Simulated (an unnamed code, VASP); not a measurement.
# As2S3 (Orpiment): VASP beside the unnamed code

One calculation is typed for both programs; each brings its own data sets. How far apart do they land? The structure shown is the end of the unnamed-code relaxation below.

Program: the unnamed code. Level of theory: plane waves, with VASP 6.6.1 beside it; PBEsol with D3(BJ). Results are calculated unless marked as measured.

**1. Starting point**

It takes space group P2_1/c (No. 14, monoclinic). The conventional cell has a = 3.862 Å, b = 9.073 Å, c = 12.077 Å, α = 90.00°, β = 108.14°, γ = 90.00°. As has 3 S at 2.29 to 2.33 Å nearest. As has 3 S at 2.25 to 2.33 Å nearest. Nearest to S lie 2 As at 2.25 to 2.29 Å. S has 2 As at 2.29 to 2.33 Å nearest. Nearest to S lie 2 As at 2.33 Å. Farther neighbours and most contacts between anions are not listed.

**2. The unnamed code: relaxation, PBEsol with D3(BJ)**

The unnamed code runs on its default PAW (the set named soft_2) files.

This run makes the geometry at which the two programs are then compared.

input.yaml

```yaml
crystal:
  lattice:
    - [3.8510724644, 0.0, -0.0039682685]
    - [0.0, 9.0617476695, 0.0]
    - [-3.7385893002, 0.0, 11.5279051064]
  atoms:
    - { symbol: As, position: [0.3693335393, 0.1877582056, 0.2602243502] }
    - { symbol: As, position: [0.6306664607, 0.6877582056, 0.2397756498] }
    - { symbol: As, position: [0.6306664607, 0.8122417944, 0.7397756498] }
    - { symbol: As, position: [0.3693335393, 0.3122417944, 0.7602243502] }
    - { symbol: As, position: [0.1005161366, 0.3265516873, 0.4888291264] }
    - { symbol: As, position: [0.8994838634, 0.8265516873, 0.0111708736] }
    - { symbol: As, position: [0.8994838634, 0.6734483127, 0.5111708736] }
    - { symbol: As, position: [0.1005161366, 0.1734483127, 0.9888291264] }
    - { symbol: S, position: [0.8966070301, 0.1104970299, 0.3981950118] }
    - { symbol: S, position: [0.1033929699, 0.6104970299, 0.1018049882] }
    - { symbol: S, position: [0.1033929699, 0.8895029701, 0.6018049882] }
    - { symbol: S, position: [0.8966070301, 0.3895029701, 0.8981950118] }
    - { symbol: S, position: [0.3414434569, 0.4127279912, 0.3454920537] }
    - { symbol: S, position: [0.6585565431, 0.9127279912, 0.1545079463] }
    - { symbol: S, position: [0.6585565431, 0.5872720088, 0.6545079463] }
    - { symbol: S, position: [0.3414434569, 0.0872720088, 0.8454920537] }
    - { symbol: S, position: [0.583822366, 0.3005607459, 0.1196284883] }
    - { symbol: S, position: [0.416177634, 0.8005607459, 0.3803715117] }
    - { symbol: S, position: [0.416177634, 0.6994392541, 0.8803715117] }
    - { symbol: S, position: [0.583822366, 0.1994392541, 0.6196284883] }
kpoints:
  mp_grid: { grid: [8, 4, 2] }
hamiltonian:
  xc: pbesol
  dispersion: d3bj
scf:
  occupations: { method: fixed }
output:
  forces: true
  stress: true
  eigenvalues: true
relax:
  adjacent_minimum: "off"
  f_tol: 0.001
  max_steps: 60
  cell: { stress_tol: 0.01, fix: [volume] }
```

The run is started by

```sh
> dft run input.yaml --threads 16 --pin off --max-ram 61440MiB --backend cuda --events-out ev --progress --plain --runs-dir out --max-vram 78GiB
```

Numbers of over 12 decimals in the logs are rounded to 6 here.

Output:

```text
Engine: dft, aarch64-unknown-linux-gnu
Pseudopotentials: kind: paw
Pseudopotential: As, paw, valence charge 15, recommended cutoff 420 eV (normal), As.paw
Pseudopotential: S, paw, valence charge 6, recommended cutoff 420 eV (normal), S.paw
Functional definition: PBEsol
  exchange = pbesol_x
  correlation = pbesol_c
device memory: the entry about to start is reckoned to put 11.5 GiB on a device that reports 103.1 GiB free (of which the cap on the GPU budget leaves the run 78.0 GiB)
GPU FFT provider: cuFFT
GPU libraries: cuBLAS 13.8.1, cuFFT 12.4.0, cuSOLVER 12.3.2
GPU matrix products: emulated (plane waves: as basis.precision tells), large ones in fixed point in workspaces of 1.00 GiB
Crystal: 20 atoms, lattice volume = 402.160 Å³
Basis set: ecut = 420 eV, 7887 PW (Γ), exchange–correlation on 54×128×180 points (8 copies of the dense FFT grid, shifted against one another)
[...]
k-points: 30 of 64
[...]
- { symbol: S, position: [0.658030, 0.911654, 0.154374] }
    - { symbol: S, position: [0.658030, 0.588346, 0.654374] }
    - { symbol: S, position: [0.341970, 0.088346, 0.845626] }
    - { symbol: S, position: [0.582639, 0.299976, 0.119662] }
    - { symbol: S, position: [0.417361, 0.799976, 0.380338] }
    - { symbol: S, position: [0.417361, 0.700024, 0.880338] }
    - { symbol: S, position: [0.582639, 0.200024, 0.619662] }
```

The job ended after 15 s (1 × NVIDIA GB200 (shared by up to 2 runs) with 16 threads of Arm Neoverse V2, shared host; peak memory 1.2 GiB).

**3. VASP: single point, PBEsol with D3(BJ)**

The same cell, functional and mesh now go to VASP, with its own data sets.

Lines of VASP's logs that name or quote its potential files are left out.

INCAR

```
SYSTEM = As2S3
PREC = Accurate
ENCUT = 500
EDIFF = 1E-06
NELM = 120
ISMEAR = 0
SIGMA = 0.01
LREAL = .FALSE.
ALGO = Normal
GGA = PS
IVDW = 12
NBANDS = 76
LORBIT = 11
LWAVE = .FALSE.
LCHARG = .FALSE.
ISIF = 2
LASPH = .TRUE.
GGA_COMPAT = .FALSE.
EFERMI = MIDGAP
KPAR = 4
```

POSCAR

```
As2S3
1.0
    3.8621329342      0.0000000000     -0.0039558016
    0.0000000000      9.0729686051      0.0000000000
   -3.7493380579      0.0000000000     11.4806786718
As S
8 12
Direct
    0.3728527144      0.1884260419      0.2604975931
    0.6271472856      0.6884260419      0.2395024069
    0.6271472856      0.8115739581      0.7395024069
    0.3728527144      0.3115739581      0.7604975931
    0.1032809543      0.3261248265      0.4886100381
    0.8967190457      0.8261248265      0.0113899619
    0.8967190457      0.6738751735      0.5113899619
    0.1032809543      0.1738751735      0.9886100381
    0.8969057900      0.1115251116      0.3982801071
    0.1030942100      0.6115251116      0.1017198929
    0.1030942100      0.8884748884      0.6017198929
    0.8969057900      0.3884748884      0.8982801071
    0.3419697518      0.4116537249      0.3456261657
    0.6580302482      0.9116537249      0.1543738343
    0.6580302482      0.5883462751      0.6543738343
    0.3419697518      0.0883462751      0.8456261657
    0.5826386044      0.2999758438      0.1196616103
    0.4173613956      0.7999758438      0.3803383897
    0.4173613956      0.7000241562      0.8803383897
    0.5826386044      0.2000241562      0.6196616103
```

KPOINTS

```
Automatic mesh
0
Gamma
8 4 2
0 0 0
```

The projector-augmented-wave data sets are As and S (PBE family, release 64).

The run is started by

```sh
> mpirun -np 4 vasp_std
```

Output:

```text
[banner, memory and clock lines left out]
running    4 mpi-ranks, on    1 nodes
 distrk:  each k-point on    1 cores,    4 groups
 distr:  one band on    1 cores,    1 groups

 POSCAR found type information on POSCAR AsS
 POSCAR found :  2 types and      20 ions
|                                                                             |
|               ----> ADVICE to this user running VASP <----                  |
|                                                                             |
|     You have a (more or less) 'large supercell' and for larger cells it     |
|     might be more efficient to use real-space projection operators.         |
|     Therefore, try LREAL= Auto in the INCAR file.                           |
|     Mind: For very accurate calculation, you might also keep the            |
|     reciprocal projection scheme (i.e. LREAL=.FALSE.).                      |
|                                                                             |

|                                                                             |
|               ----> ADVICE to this user running VASP <----                  |
|                                                                             |
|     You enforced a specific xc type in the INCAR file but a different       |
|     [... a line on the potential file left out ...]
|     I HOPE YOU KNOW WHAT YOU ARE DOING!                                     |
|                                                                             |

 LDA part: xc-table for (Slater+PW92), standard interpolation
 POSCAR, INCAR and KPOINTS ok, starting setup
 FFT: planning ... GRIDC
 FFT: planning ... GRID_SOFT
 FFT: planning ... GRID
 WAVECAR not read
 entering main loop
       N       E                     dE             d eps       ncg     rms          rms(c)
DAV:   1     0.558676344966E+03    0.55868E+03   -0.46433E+04  4560   0.124E+03
DAV:   2    -0.433231482561E+02   -0.60200E+03   -0.57068E+03  5692   0.214E+02
DAV:   3    -0.962858442838E+02   -0.52963E+02   -0.51812E+02  5480   0.648E+01
DAV:   4    -0.978192472838E+02   -0.15334E+01   -0.15173E+01  5972   0.115E+01
DAV:   5    -0.978611465780E+02   -0.41899E-01   -0.41807E-01  5672   0.194E+00    0.265E+01
DAV:   6    -0.959525042322E+02    0.19086E+01   -0.32584E+00  5324   0.561E+00    0.181E+01
DAV:   7    -0.958789621994E+02    0.73542E-01   -0.18678E+00  5360   0.347E+00    0.187E+00
DAV:   8    -0.958448289678E+02    0.34133E-01   -0.13451E-01  5632   0.119E+00    0.118E+00
DAV:   9    -0.958432600037E+02    0.15690E-02   -0.30545E-02  5416   0.485E-01    0.327E-01
DAV:  10    -0.958427608348E+02    0.49917E-03   -0.26922E-03  5784   0.173E-01    0.159E-01
DAV:  11    -0.958427112396E+02    0.49595E-04   -0.61938E-04  5504   0.815E-02    0.583E-02
DAV:  12    -0.958427094552E+02    0.17844E-05   -0.72308E-05  5640   0.296E-02    0.438E-02
DAV:  13    -0.958427090243E+02    0.43091E-06   -0.93957E-06  5776   0.103E-02
   1 F= -.10171809E+03 E0= -.10171809E+03  d E =0.000000E+00
```

Parts of OUTCAR (step 3):

```text
ion  position               nearest neighbor table
   1  0.373  0.188  0.260-  13 2.29   9 2.29  17 2.33
   2  0.627  0.688  0.240-  14 2.29  10 2.29  18 2.33
   3  0.627  0.812  0.740-  15 2.29  11 2.29  19 2.33
   4  0.373  0.312  0.760-  16 2.29  12 2.29  20 2.33
   5  0.103  0.326  0.489-   9 2.25  20 2.33  13 2.33
   6  0.897  0.826  0.011-  10 2.25  19 2.33  14 2.33
   7  0.897  0.674  0.511-  11 2.25  18 2.33  15 2.33
   8  0.103  0.174  0.989-  12 2.25  17 2.33  16 2.33
   9  0.897  0.112  0.398-   5 2.25   1 2.29
  10  0.103  0.612  0.102-   6 2.25   2 2.29
  11  0.103  0.888  0.602-   7 2.25   3 2.29
  12  0.897  0.388  0.898-   8 2.25   4 2.29
  13  0.342  0.412  0.346-   1 2.29   5 2.33
  14  0.658  0.912  0.154-   2 2.29   6 2.33
  15  0.658  0.588  0.654-   3 2.29   7 2.33
  16  0.342  0.088  0.846-   4 2.29   8 2.33
  17  0.583  0.300  0.120-   8 2.33   1 2.33
  18  0.417  0.800  0.380-   7 2.33   2 2.33
  19  0.417  0.700  0.880-   6 2.33   3 2.33
  20  0.583  0.200  0.620-   5 2.33   4 2.33

  LATTYP: Found a simple monoclinic cell.
 ALAT       =     3.8621349601
 B/A-ratio  =     2.3492106565
 C/A-ratio  =     2.9717441927
 COS(beta)  =    -0.0088034604

 Subroutine GETGRP returns: Found  4 space group operations
 (whereof  2 operations were pure point group operations)

The static configuration has the point symmetry S_2 .
 The point group associated with its full space group is C_2h.

 Found     30 irreducible k-points:

   k-points           NKPTS =     30   k-points in BZ     NKDIM =     30   number of bands    NBANDS=     76

   dimension x,y,z NGX =    28 NGY =   70 NGZ =   90
   dimension x,y,z NGXF=    56 NGYF=  140 NGZF=  180

   ENCUT  =  500.0 eV  36.75 Ry    6.06 a.u.   7.04 16.54 22.02*2*pi/ulx,y,z

   NELECT =     112.0000    total number of electrons

 k-points in reciprocal lattice and weights: Automatic mesh
   0.00000000  0.00000000  0.00000000       0.016
   0.12500000  0.00000000  0.00000000       0.031
   0.25000000  0.00000000  0.00000000       0.031
   0.37500000  0.00000000 -0.00000000       0.031
   0.50000000  0.00000000  0.00000000       0.016
   0.00000000  0.25000000  0.00000000       0.031
   0.12500000  0.25000000  0.00000000       0.062
   0.25000000  0.25000000  0.00000000       0.062
   0.37500000  0.25000000 -0.00000000       0.062
[...]
0.37500000  0.50000000  0.50000000       0.031
   0.50000000  0.50000000  0.50000000       0.016

 average (electrostatic) potential at core
       1 -50.2367       2 -50.2367       3 -50.2367       4 -50.2367       5 -50.2967
       6 -50.2967       7 -50.2967       8 -50.2967       9 -86.7488      10 -86.7488
      11 -86.7488      12 -86.7488      13 -86.8388      14 -86.8388      15 -86.8388
      16 -86.8388      17 -86.6402      18 -86.6402      19 -86.6402      20 -86.6402

 E-fermi :   5.2976

 k-point     1 :       0.0000    0.0000    0.0000
  band No.  band energies     occupation
    ...
     52       3.8469      2.00000
     53       3.8805      2.00000
     54       4.1101      2.00000
     55       4.2394      2.00000
     56       4.5038      2.00000
     57       5.9571      0.00000
     58       6.2858      0.00000
     59       6.4379      0.00000
     60       6.4999      0.00000
     61       6.6196      0.00000
    ...

 k-point     2 :       0.1250    0.0000    0.0000
  band No.  band energies     occupation
    ...
     52       4.0253      2.00000
     53       4.0588      2.00000
     54       4.1611      2.00000
     55       4.2014      2.00000
     56       4.4023      2.00000
     57       6.2251      0.00000
     58       6.3613      0.00000
     59       6.7238      0.00000
     60       6.7881      0.00000
     61       6.8483      0.00000
    ...

 k-point     3 :       0.2500    0.0000    0.0000
  band No.  band energies     occupation
    ...
     52       3.9466      2.00000
     53       4.0346      2.00000
     54       4.1587      2.00000
     55       4.1684      2.00000
     56       4.6588      2.00000
     57       6.3336      0.00000
     58       6.7934      0.00000
     59       6.8381      0.00000
     60       6.9755      0.00000
     61       7.1619      0.00000
    ...

 Edisp (eV)   -5.87538

  Total      -0.53819    -0.45003    -0.46477     0.00000     0.00000     0.02068
  in kB      -2.14413    -1.79287    -1.85162     0.00000     0.00000     0.08240
  external pressure =       -1.93 kB  Pullay stress =        0.00 kB

  energy-cutoff  :      500.00
  volume of cell :      402.16
      direct lattice vectors                 reciprocal lattice vectors
     3.862132934  0.000000000 -0.003955802     0.259010922  0.000000000  0.084587291
     0.000000000  9.072968605  0.000000000     0.000000000  0.110217509  0.000000000
    -3.749338058  0.000000000 11.480678672     0.000089245  0.000000000  0.087132010

 POSITION                                       TOTAL-FORCE (eV/Angst)
 -----------------------------------------------------------------------------------
      0.46331      1.70958      2.98921        -0.024857     -0.020866     -0.022788
      1.52415      6.24607      2.74717         0.024857     -0.020866      0.022788
     -0.35052      7.36339      8.48751         0.024857      0.020866      0.022788
     -1.41136      2.82690      8.72955        -0.024857      0.020866     -0.022788
     -1.43308      2.95892      5.60917        -0.018531      0.036359      0.023388
      3.42054      7.49540      0.12722         0.018531      0.036359     -0.023388
      1.54587      6.11405      5.86756         0.018531     -0.036359     -0.023388
     -3.30775      1.57756     11.34951        -0.018531     -0.036359      0.023388
      1.97068      1.01186      4.56898         0.010302     -0.036401      0.003039
      0.01678      5.54835      1.16741        -0.010302     -0.036401     -0.003039
     -1.85789      8.06110      6.90774        -0.010302      0.036401     -0.003039
      0.09601      3.52462     10.30932         0.010302      0.036401      0.003039
      0.02486      3.73492      3.96667         0.006530      0.028797     -0.003713
      1.96260      8.27141      1.76971        -0.006530      0.028797      0.003713
      0.08793      5.33805      7.51005        -0.006530     -0.028797      0.003713
     -1.84981      0.80156      9.70701         0.006530     -0.028797     -0.003713
      1.80158      2.72167      1.37149         0.023840      0.019337      0.001032
      0.18589      7.25816      4.36489        -0.023840      0.019337     -0.001032
     -1.68878      6.35130     10.10523        -0.023840     -0.019337     -0.001032
     -0.07309      1.81481      7.11183         0.023840     -0.019337      0.001032
 -----------------------------------------------------------------------------------
    total drift:                                0.000000      0.000000      0.000000

  FREE ENERGIE OF THE ION-ELECTRON SYSTEM (eV)
  ---------------------------------------------------
  free  energy   TOTEN  =      -101.7180896810 eV

  energy  without entropy=     -101.7180896810  energy(sigma->0) =     -101.71808968

 total charge
# of ion       s       p       d       tot
------------------------------------------
    1        1.343   1.226   0.093   2.661
    2        1.343   1.226   0.093   2.661
    3        1.343   1.226   0.093   2.661
    4        1.343   1.226   0.093   2.661
    5        1.334   1.240   0.093   2.667
    6        1.334   1.240   0.093   2.667
    7        1.334   1.240   0.093   2.667
    8        1.334   1.240   0.093   2.667
    9        1.375   2.282   0.000   3.657
   10        1.375   2.282   0.000   3.657
   11        1.375   2.282   0.000   3.657
   12        1.375   2.282   0.000   3.657
   13        1.362   2.293   0.000   3.654
   14        1.362   2.293   0.000   3.654
   15        1.362   2.293   0.000   3.654
   16        1.362   2.293   0.000   3.654
   17        1.368   2.271   0.000   3.640
   18        1.368   2.271   0.000   3.640
   19        1.368   2.271   0.000   3.640
   20        1.368   2.271   0.000   3.640
--------------------------------------------------
tot         27.125  37.246   0.743  65.114

[... 3 further parts left out ...]
```

The run ends at a pressure of -0.19 GPa, with forces up to 0.047 eV/Å.

**4. Comparison**

Known differences besides the potentials themselves: fixed occupations in the unnamed code, narrow Gaussian smearing in VASP; the data sets hold 192 valence electrons in the unnamed code (on its default PAW (the set named soft_2) files) and 112 in VASP; the cutoff is 420 eV in the unnamed code and 500 eV in VASP; the unnamed code makes its cores anew for this functional, VASP keeps those of its PBE data sets. Total energies have different zeros and are not compared.

The two programs side by side:

| quantity | unnamed code | VASP | difference |
| --- | --- | --- | --- |
| pressure (GPa) | -0.40 | -0.19 | -0.20 |
| gap on the k mesh (eV) | 1.244 | 1.259 | -0.015 |

A gap on the mesh is an upper bound, since the band edges may lie between its points.

**5. Results**

```
difference in gap on the k mesh (single point, PBEsol with D3(BJ)) : -0.015 eV
```

**Reading.** The difference in gap on the k mesh is -0.015 eV (single point, PBEsol with D3(BJ)), within the 0.08 eV picked in this series as the mark of a large difference. The data sets hold unlike numbers of valence electrons (192 in the unnamed code and 112 in VASP), so part of the differences may come from the potentials. How closely two codes agree says nothing of how well the functional describes the real material.

[Lines on the potential files, build, host, timing and source positions are cut from VASP's logs without a mark.]

[Logs are printed without paths, hosts, clocks, repeated set-up lines and the standing remarks that a program may print on its own settings, such as how far it seeks lower states.]

[Hosts, paths, dates, database ids (printed as entryN), source tags and the programs' standing remarks are cut or masked in the printed files.]

[VASP runs that did not converge can be left out without a line of their own.]
